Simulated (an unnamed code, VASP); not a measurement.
# HfO2: VASP beside the unnamed code

Aim: how closely do two programs agree when they are given the same cell, functional and k mesh? The cell is taken from a series of runs on this material, whose earlier steps may have relaxed, scaled, displaced or heated it; both programs get it as it stands.

Calculated with the unnamed code; plane waves, with VASP 6.6.1 beside it; PBE with D4.

### 1. Set-up

The structure is monoclinic, space group P2_1/c (No. 14). Conventional cell: a = 5.118 Å, b = 5.186 Å, c = 5.284 Å, α = 90.00°, β = 99.35°, γ = 90.00°. Hf has 7 O at 2.03 to 2.25 Å nearest. Nearest to O lie 4 Hf at 2.14 to 2.25 Å. O has 3 Hf at 2.03 to 2.12 Å nearest. Farther neighbours and most contacts between anions are not listed.

### 2. VASP: relaxation of cell and atoms, PBE with D4

The relaxed volume is the usual yardstick between codes: in a stiff, nearly cubic crystal its relative difference is about their pressure difference at one cell divided by the bulk modulus.

Lines of VASP's logs that name or quote its potential files are left out.

INCAR reads:

```
SYSTEM = HfO2
PREC = Accurate
ENCUT = 600
EDIFF = 1E-07
NELM = 120
ISMEAR = -1
SIGMA = 0.05
LREAL = .FALSE.
ALGO = Normal
GGA = PE
IVDW = 13
NBANDS = 56
LASPH = .TRUE.
LORBIT = 11
LWAVE = .FALSE.
LCHARG = .FALSE.
ISIF = 3
IBRION = 2
NSW = 80
EDIFFG = -0.005
GGA_COMPAT = .FALSE.
NELMIN = 4
EFERMI = MIDGAP
KPAR = 2
```

POSCAR reads:

```
HfO2
1.0
    5.1180000000      0.0000000000      0.0000000000
    0.0000000000      5.1857000000      0.0000000000
   -0.8586630000      0.0000000000      5.2138670000
Hf O
4 8
Direct
    0.2754999704      0.0396999441      0.2079999356
    0.7244999158      0.5396999441      0.2919999685
    0.7244999158      0.9603000559      0.7919999685
    0.2754999704      0.4603000559      0.7079999356
    0.4486999428      0.7580999672      0.4800999430
    0.5512999434      0.2580999672      0.0198999610
    0.5512999434      0.2419000328      0.5198999610
    0.4486999428      0.7419000328      0.9800999430
    0.0741999670      0.3315999769      0.3466999638
    0.9257999192      0.8315999769      0.1532999403
    0.9257999192      0.6684000231      0.6532999403
    0.0741999670      0.1684000231      0.8466999638
```

KPOINTS reads:

```
Automatic mesh
0
Gamma
5 5 5
0 0 0
```

The projector-augmented-wave data sets are Hf_pv and O (PBE family, release 64).

Run with:

```console
$ mpirun -np 2 vasp_std
```

Numbers of over 12 decimals in the logs are rounded to 6 here.

The program printed:

```text
[banner, memory and clock lines left out]
running    2 mpi-ranks, on    1 nodes
 distrk:  each k-point on    1 cores,    2 groups
 distr:  one band on    1 cores,    1 groups

 POSCAR found type information on POSCAR HfO
 POSCAR found :  2 types and      12 ions
 LDA part: xc-table for (Slater+PW92), standard interpolation
 POSCAR, INCAR and KPOINTS ok, starting setup
 FFT: planning ... GRIDC
 FFT: planning ... GRID_SOFT
 FFT: planning ... GRID
 WAVECAR not read
 entering main loop
       N       E                     dE             d eps       ncg     rms          rms(c)
DAV:   1     0.612106449929E+03    0.61211E+03   -0.54336E+04  4368   0.175E+03
DAV:   2    -0.105172522032E+03   -0.71728E+03   -0.69493E+03  5472   0.432E+02
DAV:   3    -0.143273585657E+03   -0.38101E+02   -0.37933E+02  5080   0.891E+01
DAV:   4    -0.143807888844E+03   -0.53430E+00   -0.53328E+00  5520   0.114E+01
DAV:   5    -0.143815790925E+03   -0.79021E-02   -0.78992E-02  5240   0.132E+00    0.108E+02
DAV:   6    -0.122332572150E+03    0.21483E+02   -0.11060E+02  4840   0.421E+01    0.901E+01
DAV:   7    -0.122097171748E+03    0.23540E+00   -0.55836E+00  5440   0.114E+01    0.539E+01
DAV:   8    -0.122093974522E+03    0.31972E-02   -0.54841E-01  4968   0.421E+00    0.122E+01
DAV:   9    -0.122051405328E+03    0.42569E-01   -0.19293E-01  4968   0.224E+00    0.424E+00
DAV:  10    -0.122050390184E+03    0.10151E-02   -0.16715E-02  5504   0.639E-01    0.430E-01
DAV:  11    -0.122050426627E+03   -0.36444E-04   -0.17363E-03  5272   0.239E-01    0.284E-01
DAV:  12    -0.122050633975E+03   -0.20735E-03   -0.49026E-04  5064   0.106E-01    0.168E-01
DAV:  13    -0.122050643515E+03   -0.95402E-05   -0.10199E-04  5328   0.443E-02    0.106E-01
DAV:  14    -0.122050647785E+03   -0.42704E-05   -0.16561E-05  5552   0.207E-02    0.466E-02
DAV:  15    -0.122050649615E+03   -0.18294E-05   -0.25590E-06  5288   0.736E-03    0.106E-02
DAV:  16    -0.122050649314E+03    0.30106E-06   -0.21326E-07  4400   0.225E-03    0.454E-03
DAV:  17    -0.122050649291E+03    0.23106E-07   -0.29861E-07  4104   0.257E-03
   1 F= -.12428660E+03 E0= -.12428660E+03  d E =-.124287E+03
[... from here on, the cycles between the ionic steps are left out ...]
   2 F= -.12430797E+03 E0= -.12430797E+03  d E =-.213706E-01
   3 F= -.12430899E+03 E0= -.12430899E+03  d E =-.223911E-01
   5 F= -.12431327E+03 E0= -.12431327E+03  d E =-.428078E-02
   6 F= -.12431503E+03 E0= -.12431503E+03  d E =-.175937E-02
   7 F= -.12431520E+03 E0= -.12431520E+03  d E =-.192696E-02
   8 F= -.12431535E+03 E0= -.12431535E+03  d E =-.145156E-03
   9 F= -.12431536E+03 E0= -.12431536E+03  d E =-.161536E-03
  10 F= -.12431539E+03 E0= -.12431539E+03  d E =-.268507E-04
  11 F= -.12431541E+03 E0= -.12431541E+03  d E =-.430811E-04
  12 F= -.12431541E+03 E0= -.12431541E+03  d E =-.433017E-04
  13 F= -.12431543E+03 E0= -.12431543E+03  d E =-.188326E-04
 trial-energy change:   -0.000019  1 .order   -0.000019   -0.000025   -0.000012
 step:   1.6914(harm=  1.6914)  dis= 0.00054  next Energy=  -124.315430 (dE=-0.236E-04)
 bond charge predicted
       N       E                     dE             d eps       ncg     rms          rms(c)
DAV:   1    -0.122070430214E+03   -0.32577E-04   -0.48695E-03  4368   0.340E-01    0.416E-02
DAV:   2    -0.122070437581E+03   -0.73667E-05   -0.10517E-04  5384   0.495E-02    0.211E-02
DAV:   3    -0.122070436408E+03    0.11733E-05   -0.21204E-06  5520   0.788E-03    0.121E-02
DAV:   4    -0.122070436067E+03    0.34072E-06   -0.84739E-07  5040   0.497E-03    0.364E-03
DAV:   5    -0.122070436035E+03    0.31808E-07   -0.12274E-07  3112   0.227E-03
  14 F= -.12431543E+03 E0= -.12431543E+03  d E =-.242406E-04
 curvature:  -1.06 expect dE=-0.119E-04 dE for cont linesearch -0.135E-08
 trial: gam= 0.37700 g(F)=  0.719E-05 g(S)=  0.400E-05 ort = 0.211E-06 (trialstep = 0.107E+01)
 search vector abs. value=  0.163E-04
 reached required accuracy - stopping structural energy minimisation
```

Parts of OUTCAR (step 2):

```text
ion  position               nearest neighbor table
   1  0.275  0.040  0.208-   9 2.03  10 2.07  12 2.12   5 2.14   6 2.17   8 2.23   7 2.25   3 3.31
                             4 3.43   4 3.43   2 3.45   2 3.45   3 3.45   3 3.56
   2  0.724  0.540  0.292-  10 2.03   9 2.07  11 2.12   6 2.14   5 2.17   7 2.23   8 2.25   4 3.31
                             3 3.43   3 3.43   1 3.45   1 3.45   4 3.45   4 3.56
   3  0.724  0.960  0.792-  11 2.03  12 2.07  10 2.12   7 2.14   8 2.17   6 2.23   5 2.25   1 3.31
                             2 3.43   2 3.43   4 3.45   4 3.45   1 3.45   1 3.56
   4  0.275  0.460  0.708-  12 2.03  11 2.07   9 2.12   8 2.14   7 2.17   5 2.23   6 2.25   2 3.31
                             1 3.43   1 3.43   3 3.45   3 3.45   2 3.45   2 3.56
   5  0.449  0.758  0.480-   1 2.14   2 2.17   4 2.23   3 2.25
   6  0.551  0.258  0.020-   2 2.14   1 2.17   3 2.23   4 2.25
   7  0.551  0.242  0.520-   3 2.14   4 2.17   2 2.23   1 2.25
   8  0.449  0.742  0.980-   4 2.14   3 2.17   1 2.23   2 2.25
   9  0.074  0.332  0.347-   1 2.03   2 2.07   4 2.12
  10  0.926  0.832  0.153-   2 2.03   1 2.07   3 2.12
  11  0.926  0.668  0.653-   3 2.03   4 2.07   2 2.12
  12  0.074  0.168  0.847-   4 2.03   3 2.07   1 2.12

  LATTYP: Found a simple monoclinic cell.
 ALAT       =     5.1180000000
 B/A-ratio  =     1.0132278234
 C/A-ratio  =     1.0324540546
 COS(beta)  =    -0.1624993895

 Subroutine GETGRP returns: Found  4 space group operations
 (whereof  2 operations were pure point group operations)

The static configuration has the point symmetry S_2 .
 The point group associated with its full space group is C_2h.

 Found     39 irreducible k-points:

   k-points           NKPTS =     39   k-points in BZ     NKDIM =     39   number of bands    NBANDS=     56

   dimension x,y,z NGX =    42 NGY =   42 NGZ =   42
   dimension x,y,z NGXF=    84 NGYF=   84 NGZF=   84

   ENCUT  =  600.0 eV  44.10 Ry    6.64 a.u.  10.22 10.36 10.55*2*pi/ulx,y,z

   NELECT =      88.0000    total number of electrons

 k-points in reciprocal lattice and weights: Automatic mesh
   0.00000000  0.00000000  0.00000000       0.008
   0.20000000  0.00000000  0.00000000       0.016
   0.40000000  0.00000000  0.00000000       0.016
   0.00000000  0.20000000  0.00000000       0.016
   0.20000000  0.20000000  0.00000000       0.032
   0.40000000  0.20000000  0.00000000       0.032
   0.00000000  0.40000000  0.00000000       0.016
   0.20000000  0.40000000  0.00000000       0.032
   0.40000000  0.40000000  0.00000000       0.032
[...]
-0.40000000  0.40000000  0.40000000       0.032
  -0.20000000  0.40000000  0.40000000       0.032

 average (electrostatic) potential at core
       1 -37.7754       2 -37.7754       3 -37.7754       4 -37.7754       5 -70.6404
       6 -70.6404       7 -70.6404       8 -70.6404       9 -70.2237      10 -70.2237
      11 -70.2237      12 -70.2237

 E-fermi :   5.1929

 k-point     1 :       0.0000    0.0000    0.0000
  band No.  band energies     occupation
    ...
     40       2.1258      2.00000
     41       2.5548      2.00000
     42       2.5814      2.00000
     43       2.9196      2.00000
     44       3.1427      2.00000
     45       7.6665      0.00000
     46       8.2232      0.00000
     47       8.3328      0.00000
     48       8.6651      0.00000
     49       8.8503      0.00000
    ...

 k-point     2 :       0.2000    0.0000    0.0000
  band No.  band energies     occupation
    ...
     40       2.1755      2.00000
     41       2.4617      2.00000
     42       2.5771      2.00000
     43       2.5949      2.00000
     44       3.1132      2.00000
     45       7.7093      0.00000
     46       7.8656      0.00000
     47       8.2804      0.00000
     48       8.5630      0.00000
     49       9.0132      0.00000
    ...

 k-point     3 :       0.4000    0.0000    0.0000
  band No.  band energies     occupation
    ...
     40       2.2262      2.00000
     41       2.3904      2.00000
     42       2.5295      2.00000
     43       2.6601      2.00000
     44       3.0634      2.00000
     45       7.2430      0.00000
     46       8.2450      0.00000
     47       8.2937      0.00000
     48       8.3461      0.00000
     49       8.9763      0.00000
    ...

  DFT-D4 for vdW energy calculation

  Edisp (eV):   -2.24499

  Total      -0.01631     0.01139    -0.02450     0.00000     0.00000    -0.00017
  in kB      -0.18955     0.13236    -0.28471     0.00000     0.00000    -0.00193
  external pressure =       -0.11 kB  Pullay stress =        0.00 kB

  energy-cutoff  :      600.00
  volume of cell :      137.87
      direct lattice vectors                 reciprocal lattice vectors
     5.109601910  0.000000000 -0.010412102     0.195776338  0.000000000  0.032572660
     0.000000000  5.174196584  0.000000000     0.000000000  0.193266720  0.000000000
    -0.867920415  0.000000000  5.216592149     0.000390761  0.000000000  0.191761043

 POSITION                                       TOTAL-FORCE (eV/Angst)
 -----------------------------------------------------------------------------------
      1.23189      0.21875      1.08157        -0.000933     -0.003062      0.000895
      3.44375      2.80585      1.51632         0.000933     -0.003062     -0.000895
      3.00979      4.95545      4.12461         0.000933      0.003062     -0.000895
      0.79793      2.36835      3.68986        -0.000933      0.003062      0.000895
      1.87142      3.92080      2.49391        -0.000556      0.001291      0.000766
      2.80422      1.33370      0.10397         0.000556      0.001291     -0.000766
      2.37026      1.25340      2.71227         0.000556     -0.001291     -0.000766
      1.43746      3.84050      5.10220        -0.000556     -0.001291      0.000766
      0.05596      1.72322      1.79481         0.000604      0.002783     -0.003941
      4.61968      4.31032      0.80307        -0.000604      0.002783      0.003941
      4.18572      3.45098      3.41137        -0.000604     -0.002783      0.003941
     -0.37800      0.86388      4.40310         0.000604     -0.002783     -0.003941
 -----------------------------------------------------------------------------------
    total drift:                                0.002701      0.000000      0.001191

  FREE ENERGIE OF THE ION-ELECTRON SYSTEM (eV)
  ---------------------------------------------------
  free  energy   TOTEN  =      -124.3154308684 eV

  energy  without entropy=     -124.3154308684  energy(sigma->0) =     -124.31543087

 reached required accuracy - stopping structural energy minimisation

 total charge
# of ion       s       p       d       tot
------------------------------------------
    1        0.316   6.634   1.481   8.431
    2        0.316   6.634   1.481   8.431
    3        0.316   6.634   1.481   8.431
    4        0.316   6.634   1.481   8.431
    5        1.554   3.549   0.000   5.103
    6        1.554   3.549   0.000   5.103
    7        1.554   3.549   0.000   5.103
    8        1.554   3.549   0.000   5.103
    9        1.559   3.559   0.000   5.118
   10        1.559   3.559   0.000   5.118
   11        1.559   3.559   0.000   5.118
   12        1.559   3.559   0.000   5.118
--------------------------------------------------
tot         13.717  54.967   5.923  74.608

[... 3 further parts left out ...]
```

CONTCAR:

```
HfO2
   1.00000000000000
     5.1096019097004790    0.0000000000000000   -0.0104121017781044
     0.0000000000000000    5.1741965835373884    0.0000000000000000
    -0.8679204147592414    0.0000000000000000    5.2165921490509772
  Hf              O
     4     8
Direct
     0.2764048219489147    0.0422773327345098    0.2078839228917690
     0.7235950642510867    0.5422773327345100    0.2921159812082320
     0.7235950642510867    0.9577226672654900    0.7921159812082319
     0.2764048219489147    0.4577226672654903    0.7078839228917690
     0.4476124270662867    0.7577600415688553    0.4789658266169689
     0.5523874591337072    0.2577600415688553    0.0210340773830303
     0.5523874591337072    0.2422399584311445    0.5210340773830301
     0.4476124270662867    0.7422399584311447    0.9789658266169691
     0.0694170693258406    0.3330405833313581    0.3441962607571851
     0.9305828168741606    0.8330405833313582    0.1558036433428158
     0.9305828168741606    0.6669594166686418    0.6558036433428159
     0.0694170693258406    0.1669594166686419    0.8441962607571850
```

Harder data sets than Hf_pv exist (the GW ones), and pressures, volumes and forces can shift noticeably with them. The run keeps the 4 symmetry operations of its start, so it cannot find a distortion of lower symmetry.

[end of part 1 of 2]

[Lines on the potential files, build, host, timing and source positions are cut from VASP's logs without a mark.]

[Logs are printed without paths, hosts, clocks, repeated set-up lines and the standing remarks that a program may print on its own settings, such as how far it seeks lower states.]

[Hosts, paths, dates, database ids (printed as entryN), source tags and the programs' standing remarks are cut or masked in the printed files.]

[VASP runs that did not converge can be left out without a line of their own.]
